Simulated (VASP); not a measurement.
# LuTlSe2 (R-3m) in VASP: further runs

Runs on LuTlSe2. Level: PBEsol. Tasks: single point.

All numbers are computed with VASP 6.6.1; they aren't measurements. Logs are shortened: lines on timing, memory, paths and dates and some standing lists are left out, and cuts for length are marked.

### Step 1. The cell of the first run

It takes space group R-3m (No. 166, trigonal). Conventional cell: a = 4.004 Å, b = 4.004 Å, c = 22.791 Å, α = 90.00°, β = 90.00°, γ = 120.00°. Within 3.7 Å of Lu (site symmetry -3m) lie 6 Se at 2.79 Å. Within 4.2 Å of Tl (site symmetry -3m) lie 6 Se at 3.22 Å and 6 Tl at 4.00 Å. Se (site symmetry 3m) has 3 Lu at 2.79 Å and 3 Tl at 3.22 Å within 3.7 Å.

### Step 2. Single point, PBEsol (strain hydro of -0.005, then relaxed in part)

File INCAR:

```
SYSTEM = LuTlSe2
ALGO     = Normal         ! electronic algorithm
EDIFF    = 1E-6           ! SCF threshold, eV
ENCUT    = 520            ! plane-wave cutoff, eV
GGA      = PS             ! functional
ISIF     = 2              ! what is computed and relaxed
ISMEAR   = 0              ! smearing method
LASPH    = .True.         ! aspherical terms in the spheres
LCHARG   = .False.        ! write CHGCAR
LREAL    = .False.        ! projectors in reciprocal space
LWAVE    = .False.        ! write WAVECAR
NBANDS   = 33             ! bands
NELM     = 60             ! most SCF steps
PREC     = Accurate       ! precision mode
SIGMA    = 0.01           ! smearing width, eV
```

File KPOINTS:

```
k-points
0
Gamma
  6 6 6
  0 0 0
```

File POSCAR:

```
LuTlSe2
1.0
    2.0022496059      1.1559991853      7.5969693072
   -2.0022496059      1.1559991853      7.5969693072
    0.0000000000     -2.3119988615      7.5969692325
Lu Tl Se
1 1 2
Direct
    1.0000000000      0.0000000000      0.0000000000
    0.5000000000      0.5000000000      0.5000000000
    0.7350810000      0.7350810000      0.7350810000
    0.2649190000      0.2649190000      0.2649190000
```

Potentials or basis: VASP PAW PBE potentials, release 64 (Lu, Tl_d, Se).

Command:

```sh
> cat potpaw_PBE.64/Lu/POTCAR potpaw_PBE.64/Tl_d/POTCAR potpaw_PBE.64/Se/POTCAR > POTCAR
> mpirun -np 1 vasp_std > vasp.out
```

OUTCAR:

```text
SYSTEM = LuTlSe2
   EDIFF = 1E-6
   ENCUT = 520
   GGA = PS
   ISIF = 2
   ISMEAR = 0
   LASPH = .True.
   LREAL = .False.
   NELM = 60
   PREC = Accurate

 ion  position               nearest neighbor table
   1  0.000  0.000  0.000-   3 2.79   4 2.79   3 2.79   3 2.79   4 2.79   4 2.79
   2  0.500  0.500  0.500-   4 3.22   3 3.22   4 3.22   4 3.22   3 3.22   3 3.22
   3  0.735  0.735  0.735-   1 2.79   1 2.79   1 2.79   2 3.22   2 3.22   2 3.22
   4  0.265  0.265  0.265-   1 2.79   1 2.79   1 2.79   2 3.22   2 3.22   2 3.22

  LATTYP: Found a trigonal (rhomboedric) cell.
 ALAT       =     7.9409873602
 COS(alpha) =     0.8728496910

  Lattice vectors:

 A1 = (   2.0022496059,   1.1559991853,   7.5969693072)
 A2 = (  -2.0022496059,   1.1559991853,   7.5969693072)
 A3 = (   0.0000000000,  -2.3119988615,   7.5969692325)

Analysis of symmetry for initial positions (statically):
=====================================================================
 Subroutine PRICEL returns:
 Original cell was already a primitive cell.

 Routine SETGRP: Setting up the symmetry group for a
 trigonal (rhombohedral) supercell.

 Subroutine GETGRP returns: Found 12 space group operations
 (whereof 12 operations were pure point group operations)
 out of a pool of 12 trial point group operations.

The static configuration has the point symmetry D_3d.

Analysis of symmetry for dynamics (positions and initial velocities):
=====================================================================
 Subroutine PRICEL returns:
 Original cell was already a primitive cell.

 Routine SETGRP: Setting up the symmetry group for a
 trigonal (rhombohedral) supercell.

 Subroutine GETGRP returns: Found 12 space group operations
 (whereof 12 operations were pure point group operations)
 out of a pool of 12 trial point group operations.

The dynamic configuration has the point symmetry D_3d.

 Subroutine INISYM returns: Found 12 space group operations
 (whereof 12 operations are pure point group operations),
 and found     1 'primitive' translations

----------------------------------------------------------------------------------------

                                     Primitive cell

  volume of cell :     105.5036

  direct lattice vectors                    reciprocal lattice vectors
     2.002249606  1.155999185  7.596969307     0.249719115  0.144175397  0.043877149
    -2.002249606  1.155999185  7.596969307    -0.249719115  0.144175397  0.043877149
     0.000000000 -2.311998861  7.596969233     0.000000000 -0.288350798  0.043877140

  length of vectors
     7.940987360  7.940987360  7.940987360     0.291669995  0.291669995  0.291669995

  position of ions in fractional coordinates (direct lattice)
     0.000000000  0.000000000  0.000000000
     0.500000000  0.500000000  0.500000000
     0.735081000  0.735081000  0.735081000
     0.264919000  0.264919000  0.264919000

  ion indices of the primitive-cell ions
   primitive index   ion index
                 1           1
                 2           2
                 3           3
                 4           4

----------------------------------------------------------------------------------------

 KPOINTS: k-points

Automatic generation of k-mesh.
 Grid dimensions read from file:
 generate k-points for:    6    6    6

 Generating k-lattice:

  Cartesian coordinates                     Fractional coordinates (reciprocal lattice)
     0.041619853  0.024029233  0.007312858     0.166666667  0.000000000  0.000000000
    -0.041619853  0.024029233  0.007312858     0.000000000  0.166666667  0.000000000
     0.000000000 -0.048058466  0.007312857    -0.000000000 -0.000000000  0.166666667

  Length of vectors
     0.048611666  0.048611666  0.048611666

  Shift w.r.t. Gamma in fractional coordinates (k-lattice)
     0.000000000  0.000000000  0.000000000

 Subroutine IBZKPT returns following result:
 ===========================================

 Found     32 irreducible k-points:

 Following reciprocal coordinates:
            Coordinates               Weight
  0.000000  0.000000  0.000000      1.000000
  0.166667  0.000000 -0.000000      6.000000
  0.333333 -0.000000 -0.000000      6.000000
  0.500000  0.000000 -0.000000      3.000000
  0.166667  0.166667 -0.000000      6.000000
  0.333333  0.166667 -0.000000     12.000000
[... 16 lines left out ...]
  0.500000  0.500000  0.166667      6.000000
 -0.333333  0.500000  0.166667     12.000000
 [... further k-points ...]
   k-points           NKPTS =     32   k-points in BZ     NKDIM =     32   number of bands    NBANDS=     33
   number of dos      NEDOS =    301   number of ions     NIONS =      4
   total plane-waves  NPLWV = 216000
   dimension x,y,z NGX =    60 NGY =   60 NGZ =   60
   dimension x,y,z NGXF=   120 NGYF=  120 NGZF=  120
   ions per type =               1   1   2
   NGX,Y,Z   is equivalent  to a cutoff of  12.56, 12.56, 12.56 a.u.
   NGXF,Y,Z  is equivalent  to a cutoff of  25.12, 25.12, 25.12 a.u.
 SYSTEM =  LuTlSe2
   PREC   = accura    normal or accurate (medium, high low for compatibility)
   ISTART =      0    job   : 0-new  1-cont  2-samecut
   ICHARG =      2    charge: 1-file 2-atom 10-const
   ISPIN  =      1    spin polarized calculation?
   LNONCOLLINEAR =      F non collinear calculations
   LSORBIT =      F    spin-orbit coupling
   LASPH  =      T    aspherical Exc in radial PAW
   ENCUT  =  520.0 eV  38.22 Ry    6.18 a.u.  14.76 14.76 14.76*2*pi/ulx,y,z
   NELM   =     60;   NELMIN=  2; NELMDL= -5     # of ELM steps
   EDIFF  = 0.1E-05   stopping-criterion for ELM
   LREAL  =      F    real-space projection
   EDIFFG = 0.1E-04   stopping-criterion for IOM
   NSW    =      0    number of steps for IOM
   IBRION =     -1    ionic relax: 0-MD 1-quasi-New 2-CG
   NFREE  =      0    steps in history (QN), initial steepest desc. (CG)
   ISIF   =      2    stress and relaxation
   ISYM   =      2    0-nonsym 1-usesym 2-fastsym
   POTIM  = 0.5000    time-step for ionic-motion
   TEBEG  =    0.0;   TEEND  =   0.0 temperature during run
   PSTRESS=    0.0 pullay stress
   NELECT =      50.0000    total number of electrons
   NUPDOWN=      -1.0000    fix difference up-down
   EMIN   =  10.00;   EMAX   =-10.00  energy-range for DOS
   EFERMI =   0.00;   METHOD = LEGACY
   ISMEAR =     0;   SIGMA  =   0.01  broadening in eV -4-tet -1-fermi 0-gaus
   EFERMI_NEDOS =   21; number of points for ismear=-14 and -15
   IALGO  =     38    algorithm
   IMIX   =      4    mixing-type and parameters
     AMIX     =   0.40;   BMIX     =  1.00
     AMIX_MAG =   1.60;   BMIX_MAG =  1.00
  volume/ion in A,a.u.               =      26.38       177.99
  Fermi-wavevector in a.u.,A,eV,Ry     =   1.276367  2.411985 22.165437  1.629114
  Thomas-Fermi vector in A             =   2.409027
   LORBIT       =      0    0 simple, 1 ext, 2 COOP (PROOUT), +10 PAW based schemes
   GGA     = PS    functional components
   LHFCALC =     F    Hartree Fock is set to
   AEXX    =    0.0000 exact exchange contribution
   IVDW    =     0    specifies the selected vdW correction
   LEPSILON=     F    determine dielectric tensor
   LRPA    =     F    only Hartree local field effects (RPA)
 non-spin polarized calculation
 Gauss-broadening in eV      SIGMA  =   0.01
  energy-cutoff  :      520.00
  volume of cell :      105.50
 maximum number of plane-waves:      2866
   NGX = 29   NGY = 29   NGZ = 29

 number of electron      50.0000007 magnetization

 Free energy of the ion-electron system (eV)
  ---------------------------------------------------
  ext. energy  EPLUGINS =         0.00000000
  ---------------------------------------------------
  free energy    TOTEN  =       -20.49142048 eV

  energy without entropy =      -20.49142048  energy(sigma->0) =      -20.49142048

 E-fermi :   4.3457     XC(G=0): -10.0435

 val. band max:        4.2196868592   @ k =   0.5000   0.5000   0.5000
 cond. band min:       5.0247291926   @ k =   0.5000   0.5000  -0.0000
 fundamental gap:      0.8050423334
 Fermi energy:         4.3456953460

 k-point     1 :       0.0000    0.0000    0.0000
  band No.  band energies     occupation
      1     -52.3481      2.00000
      2     -23.0758      2.00000
      3     -22.9934      2.00000
      4     -22.9934      2.00000
      5      -9.5351      2.00000
      6      -8.6203      2.00000
[... 25 lines left out ...]
     32       9.2429      0.00000
     33       9.2429      0.00000

 k-point     2 :       0.1667    0.0000   -0.0000
  band No.  band energies     occupation
      1     -52.3475      2.00000
      2     -23.0691      2.00000
      3     -23.0227      2.00000
      4     -22.9997      2.00000
      5      -9.3280      2.00000
      6      -8.6412      2.00000
[... 25 lines left out ...]
     32       9.6561      0.00000
     33      10.1207      0.00000

 k-point     3 :       0.3333   -0.0000   -0.0000
  band No.  band energies     occupation
      1     -52.3462      2.00000
      2     -23.0813      2.00000
      3     -23.0550      2.00000
      4     -23.0123      2.00000
      5      -8.8950      2.00000
      6      -8.6442      2.00000
[... 25 lines left out ...]
     32       9.2146      0.00000
     33       9.8394      0.00000

 k-point     4 :       0.5000    0.0000   -0.0000
  band No.  band energies     occupation
      1     -52.3455      2.00000
      2     -23.1096      2.00000
      3     -23.0485      2.00000
      4     -23.0186      2.00000
      5      -8.6676      2.00000
      6      -8.6363      2.00000
[... 673 lines left out ...]
     32       9.7619      0.00000
     33      10.2228      0.00000

 k-point    23 :       0.5000    0.5000    0.1667
  band No.  band energies     occupation
      1     -52.3462      2.00000
      2     -23.0813      2.00000
      3     -23.0550      2.00000
      4     -23.0123      2.00000
      5      -8.8888      2.00000
      6      -8.6426      2.00000
[... 25 lines left out ...]
     32       9.5430      0.00000
     33       9.9511      0.00000

 k-point    24 :      -0.3333    0.5000    0.1667
  band No.  band energies     occupation
      1     -52.3455      2.00000
      2     -23.0942      2.00000
      3     -23.0490      2.00000
      4     -23.0338      2.00000
      5      -8.7380      2.00000
      6      -8.5568      2.00000
[... 25 lines left out ...]
     32      10.2718      0.00000
     33      10.8584      0.00000

 [... further k-points ...]

------------------------ aborting loop because EDIFF is reached ----------------------------------------

  FORCE on cell =-STRESS in cart. coord.  units (eV):
  Direction    XX          YY          ZZ          XY          YZ          ZX
  --------------------------------------------------------------------------------------
  -------------------------------------------------------------------------------------
  Total        0.6238802      0.6238802      0.6023600      0.0000000      0.0000000      0.0000000
  in kB        9.4742390      9.4742390      9.1474332      0.0000000      0.0000000      0.0000000
  external PRESSURE =       9.3653037 kB  Pullay stress =       0.0000000 kB

 VOLUME and BASIS-vectors are now :
 -----------------------------------------------------------------------------
  energy-cutoff  :      520.00
  volume of cell :      105.50
      direct lattice vectors                 reciprocal lattice vectors
     2.002249606  1.155999185  7.596969307     0.249719115  0.144175397  0.043877149
    -2.002249606  1.155999185  7.596969307    -0.249719115  0.144175397  0.043877149
     0.000000000 -2.311998861  7.596969233     0.000000000 -0.288350798  0.043877140

 POSITION                                       TOTAL-FORCE (eV/Angst)
 -----------------------------------------------------------------------------------
      0.00000      0.00000      0.00000        -0.000000     -0.000000     -0.000000
      0.00000     -0.00000     11.39545         0.000000      0.000000     -0.000000
      0.00000     -0.00000     16.75316         0.000000     -0.000000      0.031810
      0.00000     -0.00000      6.03774         0.000000      0.000000     -0.031810
 -----------------------------------------------------------------------------------
    total drift:                               -0.000000     -0.000000      0.000000

  FREE ENERGIE OF THE ION-ELECTRON SYSTEM (eV)
  ---------------------------------------------------
  free  energy   TOTEN  =       -20.4914204768 eV

  energy  without entropy=      -20.4914204768  energy(sigma->0) =      -20.49142048
```

It took 2.9 min on 1 thread of Intel Xeon Platinum 8559C (Emerald Rapids), shared host; peak memory 0.56 GiB.

Results:

```
Free energy            : -20.4914 eV
Pressure               : 0.9 GPa
Largest force          : 0.032 eV/Å
Band gap on the k mesh : 0.81 eV (least direct gap 1.61 eV)
```

Forces on the atoms (eV/Å):
```
Lu   0.000  0.000  0.000
Tl   0.000  0.000  0.000
Se   0.000  0.000  0.032
Se   0.000  0.000 -0.032
```

Caveat: the cell differs from its parent crystal (strain hydro of -0.005, then relaxed in part); the PAW data sets were made with another functional, which shifts forces and pressure a little; spin-orbit coupling is left out, which moves the levels of the heavy elements.

### Step 3. Single point, PBEsol (strain zz of -0.005, then relaxed in part)

File INCAR:

```
  PREC = Accurate
  ENCUT = 520
  EDIFF = 1E-6
  ISMEAR = 0
  SIGMA = 0.01
  LREAL = False
  LASPH = True
  NELM = 60
  ALGO = Normal
  ISIF = 2
  LWAVE = False
  LCHARG = False
  GGA = PS
  NBANDS = 33
```

File KPOINTS:

```
Automatic mesh
0
Gamma
  6 6 6
```

File POSCAR:

```
LuTlSe2
1.0
    2.0123111617      1.1618082272      7.5969693073
   -2.0123111617      1.1618082272      7.5969693073
    0.0000000000     -2.3236169454      7.5969692322
Lu Tl Se
1 1 2
Direct
    1.0000000000      0.0000000000      0.0000000000
    0.5000000000      0.5000000000      0.5000000000
    0.7348431032      0.7348431032      0.7348431032
    0.2651568968      0.2651568968      0.2651568968
```

Potentials or basis: VASP PAW PBE potentials, release 64 (Lu, Tl_d, Se).

Command:

```sh
> cat potpaw_PBE.64/Lu/POTCAR potpaw_PBE.64/Tl_d/POTCAR potpaw_PBE.64/Se/POTCAR > POTCAR
> mpirun -np 1 vasp_std > vasp.out
```

Wall time 3.1 min (1 thread of Intel Xeon Platinum 8559C (Emerald Rapids), shared host); peak memory 0.56 GiB.

Results (log left out):

```yaml
Free_energy: -20.4956 eV
Pressure: 0.5 GPa
Largest_force: 0.031 eV/Å
Band_gap_on_the_k_mesh: 0.83 eV (least direct gap 1.58 eV)
```

Forces on the atoms (eV/Å):
```
Lu   0.000  0.000  0.000
Tl   0.000  0.000  0.000
Se   0.000  0.000  0.031
Se   0.000  0.000 -0.031
```

Stress tensor (GPa, compression positive):
```
0.40 0.00 0.00
0.00 0.40 0.00
0.00 0.00 0.57
```

Levels at points of the mesh, in eV from the valence-band top:
```csv
k point,band 22,band 23,band 24,band 25,band 26,band 27,band 28,band 29
"(0.00, 0.00, 0.00)",-2.81,-2.35,-1.21,-1.21,2.10,2.10,2.10,2.86
"(0.50, 0.00, 0.00)",-3.38,-2.92,-2.04,-1.26,0.94,1.48,2.33,3.25
"(0.50, 0.50, 0.00)",-2.98,-2.72,-2.71,-2.32,0.83,0.93,3.66,3.71
"(0.50, 0.50, 0.50)",-2.85,-1.11,-1.11,0.00,1.58,2.07,2.07,2.74
```

Caveat: the cell differs from its parent crystal (strain zz of -0.005, then relaxed in part); the PAW data sets were made with another functional, which shifts forces and pressure a little; spin-orbit coupling is left out, which moves the levels of the heavy elements. A k mesh can miss the band edges.
